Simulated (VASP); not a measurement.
# LaBi3 (Pm-3m) in VASP: notebook, part 2 of 2

VASP 6.6.1. Earlier steps stand in the parts before.

## (4) Single point, PBEsol

This run uses another cell than the first one, of 33.83 Å³/atom.

INCAR

```
PREC     = Accurate       # precision mode
ENCUT    = 520            # plane-wave cutoff, eV
EDIFF    = 1E-7           # SCF threshold, eV
ISMEAR   = -1             # smearing method
SIGMA    = 0.15           # smearing width, eV
LREAL    = False          # projectors in reciprocal space
LASPH    = True           # aspherical terms in the spheres
NELM     = 100            # most SCF steps
ALGO     = Normal         # electronic algorithm
ISIF     = 2              # what is computed and relaxed
LWAVE    = False          # write WAVECAR
LCHARG   = False          # write CHGCAR
GGA      = PS             # functional
NBANDS   = 36             # bands
```

KPOINTS

```
Automatic mesh
0
Gamma
  5 5 5
```

POSCAR

```
LaBi3
1.0
    5.1340429048      0.0000000000      0.0000000000
    0.0000000000      5.1340429048      0.0000000000
    0.0000000000      0.0000000000      5.1340429048
La Bi
1 3
Direct
    0.0000000000      0.0000000000      0.0000000000
    0.5000000000      0.0000000000      0.5000000000
    0.0000000000      0.5000000000      0.5000000000
    0.5000000000      0.5000000000      0.0000000000
```

On the command line:

```
> cat potpaw_PBE.64/La/POTCAR potpaw_PBE.64/Bi_d/POTCAR > POTCAR
> mpirun -np 1 vasp_std > vasp.out
```

It took 73 s on 1 thread of Intel Xeon Platinum 8275CL at 3.00GHz (Skylake/Cascade Lake), shared host; peak memory 0.26 GiB.

It converged, with:

* Free energy: -20.5131 eV
* Pressure: -5.4 GPa
* Band gap on the k mesh: zero (bands 28 and 29 overlap by 1.32 eV)

Levels at points of the mesh, in eV from the Fermi level:
| k point | band 25 | band 26 | band 27 | band 28 | band 29 | band 30 | band 31 | band 32 |
| --- | --- | --- | --- | --- | --- | --- | --- | --- |
| (0.00, 0.00, 0.00) | -3.16 | -0.09 | -0.09 | -0.09 | 0.79 | 0.79 | 1.27 | 1.27 |

Caveat: the cell stands under tension; the PAW data sets were made with another functional, which shifts forces and pressure a little; spin-orbit coupling is left out, which moves the levels of the heavy elements.

## (5) Single point, PBEsol

This run uses another cell than the first one, of 34.62 Å³/atom.

INCAR

```
ALGO = Normal
EDIFF = 1E-6
ENCUT = 520
GGA = PS
ISIF = 2
ISMEAR = -1
LASPH = True
LCHARG = False
LREAL = False
LWAVE = False
NBANDS = 36
NELM = 60
PREC = Accurate
SIGMA = 0.15
```

KPOINTS

```
k-points
0
Gamma
  5 5 5
```

POSCAR

```
LaBi3
1.0
    5.1735370946      0.0000000000      0.0000000000
    0.0000000000      5.1735370946      0.0000000000
    0.0000000000      0.0000000000      5.1735370946
La Bi
1 3
Direct
    0.0000000000      0.0000000000      0.0000000000
    0.5000000000      0.0000000000      0.5000000000
    0.0000000000      0.5000000000      0.5000000000
    0.5000000000      0.5000000000      0.0000000000
```

Potentials or basis: VASP PAW PBE potentials, release 64 (La, Bi_d).

On the command line:

```
> cat potpaw_PBE.64/La/POTCAR potpaw_PBE.64/Bi_d/POTCAR > POTCAR
> mpirun -np 1 vasp_std > vasp.out
```

OUTCAR:

```text
EDIFF = 1E-6
   ENCUT = 520
   GGA = PS
   ISIF = 2
   ISMEAR = -1
   LASPH = True
   LREAL = False
   NELM = 60
   PREC = Accurate

 ion  position               nearest neighbor table
   1  0.000  0.000  0.000-   2 3.66   3 3.66   4 3.66   2 3.66   3 3.66   3 3.66   4 3.66   3 3.66
                             2 3.66   4 3.66   2 3.66   4 3.66
   2  0.500  0.000  0.500-   1 3.66   3 3.66   4 3.66   1 3.66   4 3.66   3 3.66   4 3.66   4 3.66
                             1 3.66   3 3.66   1 3.66   3 3.66
   3  0.000  0.500  0.500-   1 3.66   2 3.66   4 3.66   1 3.66   4 3.66   1 3.66   2 3.66   1 3.66
                             2 3.66   4 3.66   4 3.66   2 3.66
   4  0.500  0.500  0.000-   1 3.66   2 3.66   3 3.66   2 3.66   3 3.66   1 3.66   2 3.66   2 3.66
                             1 3.66   3 3.66   3 3.66   1 3.66

  LATTYP: Found a simple cubic cell.
 ALAT       =     5.1735370946

  Lattice vectors:

 A1 = (   5.1735370946,   0.0000000000,   0.0000000000)
 A2 = (   0.0000000000,   5.1735370946,   0.0000000000)
 A3 = (   0.0000000000,   0.0000000000,   5.1735370946)

Analysis of symmetry for initial positions (statically):
=====================================================================
 Subroutine PRICEL returns:
 Original cell was already a primitive cell.

 Routine SETGRP: Setting up the symmetry group for a
 simple cubic supercell.

 Subroutine GETGRP returns: Found 48 space group operations
 (whereof 48 operations were pure point group operations)
 out of a pool of 48 trial point group operations.

The static configuration has the point symmetry O_h .

Analysis of symmetry for dynamics (positions and initial velocities):
=====================================================================
 Subroutine PRICEL returns:
 Original cell was already a primitive cell.

 Routine SETGRP: Setting up the symmetry group for a
 simple cubic supercell.

 Subroutine GETGRP returns: Found 48 space group operations
 (whereof 48 operations were pure point group operations)
 out of a pool of 48 trial point group operations.

[... 108 lines left out ...]
     AMIX     =   0.40;   BMIX     =  1.00
     AMIX_MAG =   1.60;   BMIX_MAG =  1.00
  volume/ion in A,a.u.               =      34.62       233.61
  Fermi-wavevector in a.u.,A,eV,Ry     =   1.210644  2.287786 19.941514  1.465660
  Thomas-Fermi vector in A             =   2.346185
   LORBIT       =      0    0 simple, 1 ext, 2 COOP (PROOUT), +10 PAW based schemes
   GGA     = PS    functional components
   LHFCALC =     F    Hartree Fock is set to
   AEXX    =    0.0000 exact exchange contribution
   IVDW    =     0    specifies the selected vdW correction
   LEPSILON=     F    determine dielectric tensor
   LRPA    =     F    only Hartree local field effects (RPA)
 non-spin polarized calculation
  energy-cutoff  :      520.00
  volume of cell :      138.47
 maximum number of plane-waves:      3759
 NGX is ok and might be reduce to    40
   NGX = 19   NGY = 19   NGZ = 19

 number of electron      55.9999963 magnetization

 Free energy of the ion-electron system (eV)
  ---------------------------------------------------
  ext. energy  EPLUGINS =         0.00000000
  ---------------------------------------------------
  free energy    TOTEN  =       -20.40102276 eV

  energy without entropy =      -20.22449478  energy(sigma->0) =      -20.31275877

 E-fermi :   7.0815     XC(G=0):  -9.9294

 val. band max:        7.0644938746   @ k =   0.4000   0.4000   0.2000
 cond. band min:       7.1190686089   @ k =   0.4000   0.2000   0.0000
 fundamental gap:      0.0545747343
 Fermi energy:         7.0815211332

 k-point     1 :       0.0000    0.0000    0.0000
  band No.  band energies     occupation
      1     -26.2556      2.00000
      2     -15.5586      2.00000
      3     -15.5475      2.00000
      4     -15.5475      2.00000
      5     -15.5475      2.00000
      6     -15.4770      2.00000
[... 379 lines left out ...]
     35       8.7670      0.00003
     36       8.9564      0.00001

------------------------ aborting loop because EDIFF is reached ----------------------------------------

  FORCE on cell =-STRESS in cart. coord.  units (eV):
  Direction    XX          YY          ZZ          XY          YZ          ZX
  --------------------------------------------------------------------------------------
  -------------------------------------------------------------------------------------
  Total       -5.2925266     -5.2925266     -5.2925266     -0.0000000      0.0000000     -0.0000000
  in kB      -61.2365798    -61.2365798    -61.2365798     -0.0000000      0.0000000     -0.0000000
  external PRESSURE =     -61.2365798 kB  Pullay stress =       0.0000000 kB

 VOLUME and BASIS-vectors are now :
 -----------------------------------------------------------------------------
  energy-cutoff  :      520.00
  volume of cell :      138.47
      direct lattice vectors                 reciprocal lattice vectors
     5.173537095  0.000000000  0.000000000     0.193291356  0.000000000  0.000000000
     0.000000000  5.173537095  0.000000000     0.000000000  0.193291356  0.000000000
     0.000000000  0.000000000  5.173537095     0.000000000  0.000000000  0.193291356

 POSITION                                       TOTAL-FORCE (eV/Angst)
 -----------------------------------------------------------------------------------
      0.00000      0.00000      0.00000         0.000000      0.000000      0.000000
      2.58677      0.00000      2.58677         0.000000      0.000000      0.000000
      0.00000      2.58677      2.58677         0.000000      0.000000      0.000000
      2.58677      2.58677      0.00000         0.000000      0.000000      0.000000
 -----------------------------------------------------------------------------------
    total drift:                               -0.000000     -0.000000     -0.000000

  FREE ENERGIE OF THE ION-ELECTRON SYSTEM (eV)
  ---------------------------------------------------
  free  energy   TOTEN  =       -20.4010227580 eV

  energy  without entropy=      -20.2244947773  energy(sigma->0) =      -20.31275877
```

OSZICAR:

```text
N       E                     dE             d eps       ncg     rms          rms(c)
DAV:   1     0.647462819286E+03    0.64746E+03   -0.25980E+04   720   0.212E+03
DAV:   2     0.844515542275E+02   -0.56301E+03   -0.54609E+03   736   0.483E+02
DAV:   3    -0.130410570826E+02   -0.97493E+02   -0.94880E+02   844   0.225E+02
DAV:   4    -0.201284829127E+02   -0.70874E+01   -0.68988E+01  1132   0.614E+01
DAV:   5    -0.205876972558E+02   -0.45921E+00   -0.45756E+00  1276   0.144E+01    0.240E+00
DAV:   6    -0.204443293246E+02    0.14337E+00   -0.17401E+00  1132   0.884E+00    0.162E+00
DAV:   7    -0.204122432947E+02    0.32086E-01   -0.16010E-01  1192   0.251E+00    0.106E+00
DAV:   8    -0.204084633372E+02    0.37800E-02   -0.20164E-01  1060   0.242E+00    0.424E-01
DAV:   9    -0.204003169323E+02    0.81464E-02   -0.75819E-02  1100   0.170E+00    0.166E-01
DAV:  10    -0.204009770540E+02   -0.66012E-03   -0.58298E-03  1100   0.396E-01    0.920E-02
DAV:  11    -0.204009269841E+02    0.50070E-04   -0.23381E-03  1312   0.224E-01    0.414E-02
DAV:  12    -0.204010227555E+02   -0.95771E-04   -0.50778E-04  1080   0.991E-02    0.227E-02
DAV:  13    -0.204010216771E+02    0.10784E-05   -0.25009E-04  1192   0.640E-02    0.117E-02
DAV:  14    -0.204010234395E+02   -0.17623E-05   -0.36052E-05  1012   0.226E-02    0.539E-03
DAV:  15    -0.204010225377E+02    0.90176E-06   -0.16911E-05  1112   0.198E-02    0.290E-03
DAV:  16    -0.204010227580E+02   -0.22034E-06   -0.36742E-06   816   0.730E-03
   1 F= -.20401023E+02 E0= -.20312759E+02  d E =-.176528E+00
```

Run time: 64 s. Hardware: 1 thread of Intel Xeon Platinum 8275CL at 3.00GHz (Skylake/Cascade Lake), shared host; peak memory 0.26 GiB.

Results:

* Free energy: -20.4010 eV
* Pressure: -6.1 GPa
* Band gap on the k mesh: zero (bands 28 and 29 overlap by 1.27 eV)

Caveat: the cell stands under tension; the PAW data sets were made with another functional, which shifts forces and pressure a little; spin-orbit coupling is left out, which moves the levels of the heavy elements.

## (6) Summary

| cell | gap on the mesh (eV) | pressure (GPa) |
| --- | --- | --- |
| a = 5.053 Å, 4 atoms | none | -3.6 |
| a = 5.094 Å, 4 atoms | none | -4.5 |
| a = 5.134 Å, 4 atoms | none | -5.4 |
| a = 5.174 Å, 4 atoms | none | -6.1 |

Alike in all rows: task single point; level PBEsol; potentials or basis VASP PAW PBE potentials, release 64 (La, Bi_d); no spin polarisation; k mesh 5 × 5 × 5; cutoff (eV) 520; smearing fermi-dirac 0.15 eV.

Caveats: the cell stands under tension; the PAW data sets were made with another functional, which shifts forces and pressure a little; spin-orbit coupling is left out, which moves the levels of the heavy elements.

Total energies depend on the potentials used, so only differences within one code and one set of settings carry meaning.

The gap in the log of VASP goes by the Fermi energy; the results here count the filled bands.